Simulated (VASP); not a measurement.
# AlCo (P-1) in VASP: single point with PBEsol

Aim: the single point of AlCo with PBEsol.

Program: VASP 6.6.1. These are calculated values, not measurements. Logs are shortened: lines on timing, memory, paths and dates and some standing lists are left out, and cuts for length are marked.

## Step 1: The cell of the first run

The typed cell holds 2 atoms: a = 2.876 Å, b = 2.906 Å, c = 2.612 Å, α = 87.15°, β = 87.61°, γ = 86.72°.

## Step 2: Single point, PBEsol

INCAR reads:

```
SYSTEM = AlCo
ALGO = Fast
EDIFF = 1E-6
ENCUT = 520
GGA = PS
ISIF = 2
ISMEAR = 0
LASPH = .True.
LCHARG = .True.
LELF = .True.
LREAL = .False.
LVHAR = .True.
LWAVE = .False.
NBANDS = 13
NELM = 80
PREC = Accurate
SIGMA = 0.15
```

KPOINTS reads:

```
k-points
0
Gamma
  12 12 12
  0 0 0
```

POSCAR reads:

```
AlCo
1.0
    2.8740464231      0.0820321147      0.0560755029
    0.0820321147      2.9036012693      0.0676582323
    0.0560755029      0.0676582323      2.6106937586
Al Co
1 1
Direct
   -0.0000016488     -0.0000013554     -0.0000034741
    0.5000016488      0.5000013554      0.5000034741
```

Potentials or basis: VASP PAW PBE potentials, release 64 (Al, Co).

On the command line:

```
cat potpaw_PBE.64/Al/POTCAR potpaw_PBE.64/Co/POTCAR > POTCAR
mpirun -np 1 vasp_std > vasp.out
```

OUTCAR:

```text
SYSTEM = AlCo
   EDIFF = 1E-6
   ENCUT = 520
   GGA = PS
   ISIF = 2
   ISMEAR = 0
   LASPH = .True.
   LREAL = .False.
   NELM = 80
   PREC = Accurate

 ion  position               nearest neighbor table
   1  1.000  1.000  1.000-   2 2.37   2 2.37   2 2.38   2 2.38   2 2.40   2 2.40   2 2.54   2 2.54

   2  0.500  0.500  0.500-   1 2.37   1 2.37   1 2.38   1 2.38   1 2.40   1 2.40   1 2.54   1 2.54

  LATTYP: Found a triclinic cell.
 ALAT       =     4.0026274030
 B/A-ratio  =     0.6526143988
 C/A-ratio  =     0.9917173012
 COS(alpha) =     0.0062279904
 COS(beta)  =     0.5053419051
 COS(gamma) =     0.6887375450

  Lattice vectors:

 A1 = (  -0.1381076176,  -2.9712595016,  -2.6783519909)
 A2 = (  -0.0560755029,  -0.0676582323,  -2.6106937586)
 A3 = (   2.7920143084,  -2.8215691546,  -0.0115827294)

Analysis of symmetry for initial positions (statically):
=====================================================================
 Subroutine PRICEL returns:
 Original cell was already a primitive cell.

 Routine SETGRP: Setting up the symmetry group for a
 triclinic supercell.

 Subroutine GETGRP returns: Found  1 space group operations
 (whereof  1 operations were pure point group operations)
 out of a pool of  2 trial point group operations.

The static configuration has the point symmetry C_1 .

Analysis of symmetry for dynamics (positions and initial velocities):
=====================================================================
 Subroutine PRICEL returns:
 Original cell was already a primitive cell.

 Routine SETGRP: Setting up the symmetry group for a
 triclinic supercell.

 Subroutine GETGRP returns: Found  1 space group operations
 (whereof  1 operations were pure point group operations)
 out of a pool of  2 trial point group operations.

The dynamic configuration has the point symmetry C_1 .

 Subroutine INISYM returns: Found  1 space group operations
 (whereof  1 operations are pure point group operations),
 and found     1 'primitive' translations

----------------------------------------------------------------------------------------

                                     Primitive cell

  volume of cell :      21.7472

  direct lattice vectors                    reciprocal lattice vectors
     2.874046423  0.082032115  0.056075503     0.348358689 -0.009673267 -0.007231761
     0.082032115  2.903601269  0.067658232    -0.009673267  0.344876614 -0.008729982
     0.056075503  0.067658232  2.610693759    -0.007231761 -0.008729982  0.383421524

  length of vectors
     2.875763650  2.905547665  2.612172276     0.348567994  0.345122679  0.383589072

  position of ions in fractional coordinates (direct lattice)
     0.999998351  0.999998645  0.999996526
     0.500001649  0.500001355  0.500003474

  ion indices of the primitive-cell ions
   primitive index   ion index
                 1           1
                 2           2

----------------------------------------------------------------------------------------

 KPOINTS: k-points

Automatic generation of k-mesh.
 Grid dimensions read from file:
 generate k-points for:   12   12   12

 Generating k-lattice:

  Cartesian coordinates                     Fractional coordinates (reciprocal lattice)
     0.029029891 -0.000806106 -0.000602647     0.083333333 -0.000000000  0.000000000
    -0.000806106  0.028739718 -0.000727498    -0.000000000  0.083333333  0.000000000
    -0.000602647 -0.000727498  0.031951794     0.000000000  0.000000000  0.083333333

  Length of vectors
     0.029047333  0.028760223  0.031965756

  Shift w.r.t. Gamma in fractional coordinates (k-lattice)
     0.000000000  0.000000000  0.000000000

 Subroutine IBZKPT returns following result:
 ===========================================

 Found    868 irreducible k-points:

 Following reciprocal coordinates:
            Coordinates               Weight
  0.000000  0.000000  0.000000      1.000000
  0.083333 -0.000000  0.000000      2.000000
  0.166667 -0.000000 -0.000000      2.000000
  0.250000 -0.000000 -0.000000      2.000000
  0.333333 -0.000000 -0.000000      2.000000
  0.416667 -0.000000 -0.000000      2.000000
[... 16 lines left out ...]
  0.250000  0.166667  0.000000      2.000000
  0.333333  0.166667 -0.000000      2.000000
 [... further k-points ...]
   k-points           NKPTS =    868   k-points in BZ     NKDIM =    868   number of bands    NBANDS=     13
   number of dos      NEDOS =    301   number of ions     NIONS =      2
   total plane-waves  NPLWV =  11520
   dimension x,y,z NGX =    24 NGY =   24 NGZ =   20
   dimension x,y,z NGXF=    48 NGYF=   48 NGZF=   40
   ions per type =               1   1
   NGX,Y,Z   is equivalent  to a cutoff of  13.87, 13.73, 12.73 a.u.
   NGXF,Y,Z  is equivalent  to a cutoff of  27.75, 27.46, 25.46 a.u.
 SYSTEM =  AlCo
   PREC   = accura    normal or accurate (medium, high low for compatibility)
   ISTART =      0    job   : 0-new  1-cont  2-samecut
   ICHARG =      2    charge: 1-file 2-atom 10-const
   ISPIN  =      1    spin polarized calculation?
   LNONCOLLINEAR =      F non collinear calculations
   LSORBIT =      F    spin-orbit coupling
   LASPH  =      T    aspherical Exc in radial PAW
   ENCUT  =  520.0 eV  38.22 Ry    6.18 a.u.   5.35  5.40  4.86*2*pi/ulx,y,z
   NELM   =     80;   NELMIN=  2; NELMDL= -5     # of ELM steps
   EDIFF  = 0.1E-05   stopping-criterion for ELM
   LREAL  =      F    real-space projection
   EDIFFG = 0.1E-04   stopping-criterion for IOM
   NSW    =      0    number of steps for IOM
   IBRION =     -1    ionic relax: 0-MD 1-quasi-New 2-CG
   NFREE  =      0    steps in history (QN), initial steepest desc. (CG)
   ISIF   =      2    stress and relaxation
   ISYM   =      2    0-nonsym 1-usesym 2-fastsym
   POTIM  = 0.5000    time-step for ionic-motion
   TEBEG  =    0.0;   TEEND  =   0.0 temperature during run
   PSTRESS=    0.0 pullay stress
   NELECT =      12.0000    total number of electrons
   NUPDOWN=      -1.0000    fix difference up-down
   EMIN   =  10.00;   EMAX   =-10.00  energy-range for DOS
   EFERMI =   0.00;   METHOD = LEGACY
   ISMEAR =     0;   SIGMA  =   0.15  broadening in eV -4-tet -1-fermi 0-gaus
   EFERMI_NEDOS =   21; number of points for ismear=-14 and -15
   IALGO  =     68    algorithm
   IMIX   =      4    mixing-type and parameters
     AMIX     =   0.40;   BMIX     =  1.00
     AMIX_MAG =   1.60;   BMIX_MAG =  1.00
  volume/ion in A,a.u.               =      10.87        73.38
  Fermi-wavevector in a.u.,A,eV,Ry     =   1.342767  2.537461 24.531614  1.803023
  Thomas-Fermi vector in A             =   2.470894
   LORBIT       =      0    0 simple, 1 ext, 2 COOP (PROOUT), +10 PAW based schemes
   GGA     = PS    functional components
   LHFCALC =     F    Hartree Fock is set to
   AEXX    =    0.0000 exact exchange contribution
   IVDW    =     0    specifies the selected vdW correction
   LEPSILON=     F    determine dielectric tensor
   LRPA    =     F    only Hartree local field effects (RPA)
 non-spin polarized calculation
 RMM-DIIS sequential band-by-band and
 Gauss-broadening in eV      SIGMA  =   0.15
  energy-cutoff  :      520.00
  volume of cell :       21.75
 maximum number of plane-waves:       600
 NGX is ok and might be reduce to    24
   NGX = 11   NGY = 11   NGZ =  9

 number of electron      12.0000005 magnetization

 Free energy of the ion-electron system (eV)
  ---------------------------------------------------
  ext. energy  EPLUGINS =         0.00000000
  ---------------------------------------------------
  free energy    TOTEN  =       -12.88370630 eV

  energy without entropy =      -12.87043576  energy(sigma->0) =      -12.87707103

 E-fermi :  11.1815     XC(G=0): -12.6898

 val. band max:       11.1802482672   @ k =   0.4167   0.5000   0.5000
 cond. band min:      11.1816942659   @ k =  -0.4167  -0.4167   0.0833
 fundamental gap:      0.0014459987
 Fermi energy:        11.1814994750

 k-point     1 :       0.0000    0.0000    0.0000
  band No.  band energies     occupation
      1      -0.2006      2.00000
      2       7.9497      2.00000
      3       8.1266      2.00000
      4      10.1039      2.00000
      5      10.5251      2.00000
      6      10.6940      2.00000
      7      16.1401      0.00000
      8      16.6214      0.00000
      9      19.9748      0.00000
     10      20.3486      0.00000
     11      20.3924      0.00000
     12      28.0790      0.00000
     13      31.9085      0.00000

 k-point     2 :       0.0833   -0.0000    0.0000
  band No.  band energies     occupation
      1      -0.0701      2.00000
      2       7.9390      2.00000
      3       8.1436      2.00000
      4      10.0227      2.00000
      5      10.5070      2.00000
      6      10.6715      2.00000
      7      15.5155      0.00000
      8      16.4290      0.00000
      9      20.0932      0.00000
     10      20.5432      0.00000
     11      21.2655      0.00000
     12      28.3089      0.00000
     13      30.2452      0.00000

 k-point     3 :       0.1667   -0.0000   -0.0000
  band No.  band energies     occupation
      1       0.3183      2.00000
      2       7.8233      2.00000
      3       8.2175      2.00000
      4       9.8173      2.00000
      5      10.4262      2.00000
      6      10.6465      2.00000
      7      13.8772      0.00000
      8      16.9505      0.00000
      9      20.0274      0.00000
     10      21.0070      0.00000
     11      22.9990      0.00000
     12      28.0439      0.00000
     13      29.3903      0.00000
[... 305 lines left out ...]
 k-point    23 :       0.2500    0.1667    0.0000
  band No.  band energies     occupation
      1       1.3503      2.00000
      2       7.7291      2.00000
      3       8.2647      2.00000
      4       9.1940      2.00000
      5      10.3128      2.00000
      6      10.5028      2.00000
      7      12.8947      0.00000
      8      15.4410      0.00000
      9      20.8217      0.00000
     10      22.2372      0.00000
     11      24.1072      0.00000
     12      25.4000      0.00000
     13      30.2759      0.00000

 k-point    24 :       0.3333    0.1667   -0.0000
  band No.  band energies     occupation
      1       2.1678      2.00000
      2       6.9703      2.00000
      3       8.4782      2.00000
      4       9.0611      2.00000
      5      10.1746      2.00000
      6      10.5185      2.00000
      7      11.8835      0.00000
      8      16.2796      0.00000
      9      19.6284      0.00000
     10      22.9515      0.00000
     11      24.0348      0.00000
     12      26.7749      0.00000
     13      28.7169      0.00000

 [... further k-points ...]
[... 5 lines left out ...]
  --------------------------------------------------------------------------------------
  -------------------------------------------------------------------------------------
  Total        0.1354556      0.1457623      3.6274684     -1.2397095     -0.8911922     -0.6700655
  in kB        9.9793830     10.7387061    267.2454402    -91.3327615    -65.6565437    -49.3655421
  external PRESSURE =      95.9878431 kB  Pullay stress =       0.0000000 kB

 VOLUME and BASIS-vectors are now :
 -----------------------------------------------------------------------------
  energy-cutoff  :      520.00
  volume of cell :       21.75
      direct lattice vectors                 reciprocal lattice vectors
     2.874046423  0.082032115  0.056075503     0.348358689 -0.009673267 -0.007231761
     0.082032115  2.903601269  0.067658232    -0.009673267  0.344876614 -0.008729982
     0.056075503  0.067658232  2.610693759    -0.007231761 -0.008729982  0.383421524

 POSITION                                       TOTAL-FORCE (eV/Angst)
 -----------------------------------------------------------------------------------
      3.01215      3.05329      2.73442         0.000052      0.000030      0.000137
      1.50608      1.52665      1.36722        -0.000052     -0.000030     -0.000137
 -----------------------------------------------------------------------------------
    total drift:                               -0.000000     -0.000000      0.000001

  FREE ENERGIE OF THE ION-ELECTRON SYSTEM (eV)
  ---------------------------------------------------
  free  energy   TOTEN  =       -12.8837062981 eV

  energy  without entropy=      -12.8704357554  energy(sigma->0) =      -12.87707103
```

It took 3.2 min on 1 thread of AMD EPYC 7R43 (Zen 3), shared host; peak memory 0.32 GiB.

Results:

* Free energy: -12.8837 eV
* Pressure: 9.6 GPa
* Band gap on the k mesh: zero (bands 6 and 7 overlap by 2.11 eV)

Stress tensor (GPa, compression positive):
```
 1.00 -9.13 -4.94
-9.13  1.07 -6.57
-4.94 -6.57 26.72
```

Caveat: the stress differs along the axes, from 1 to 27 GPa; the PAW data sets were made with another functional, which shifts forces and pressure a little; the run has no spin polarisation. Spin polarisation is off, so any magnetic state and its effect on volume and gap are missing.
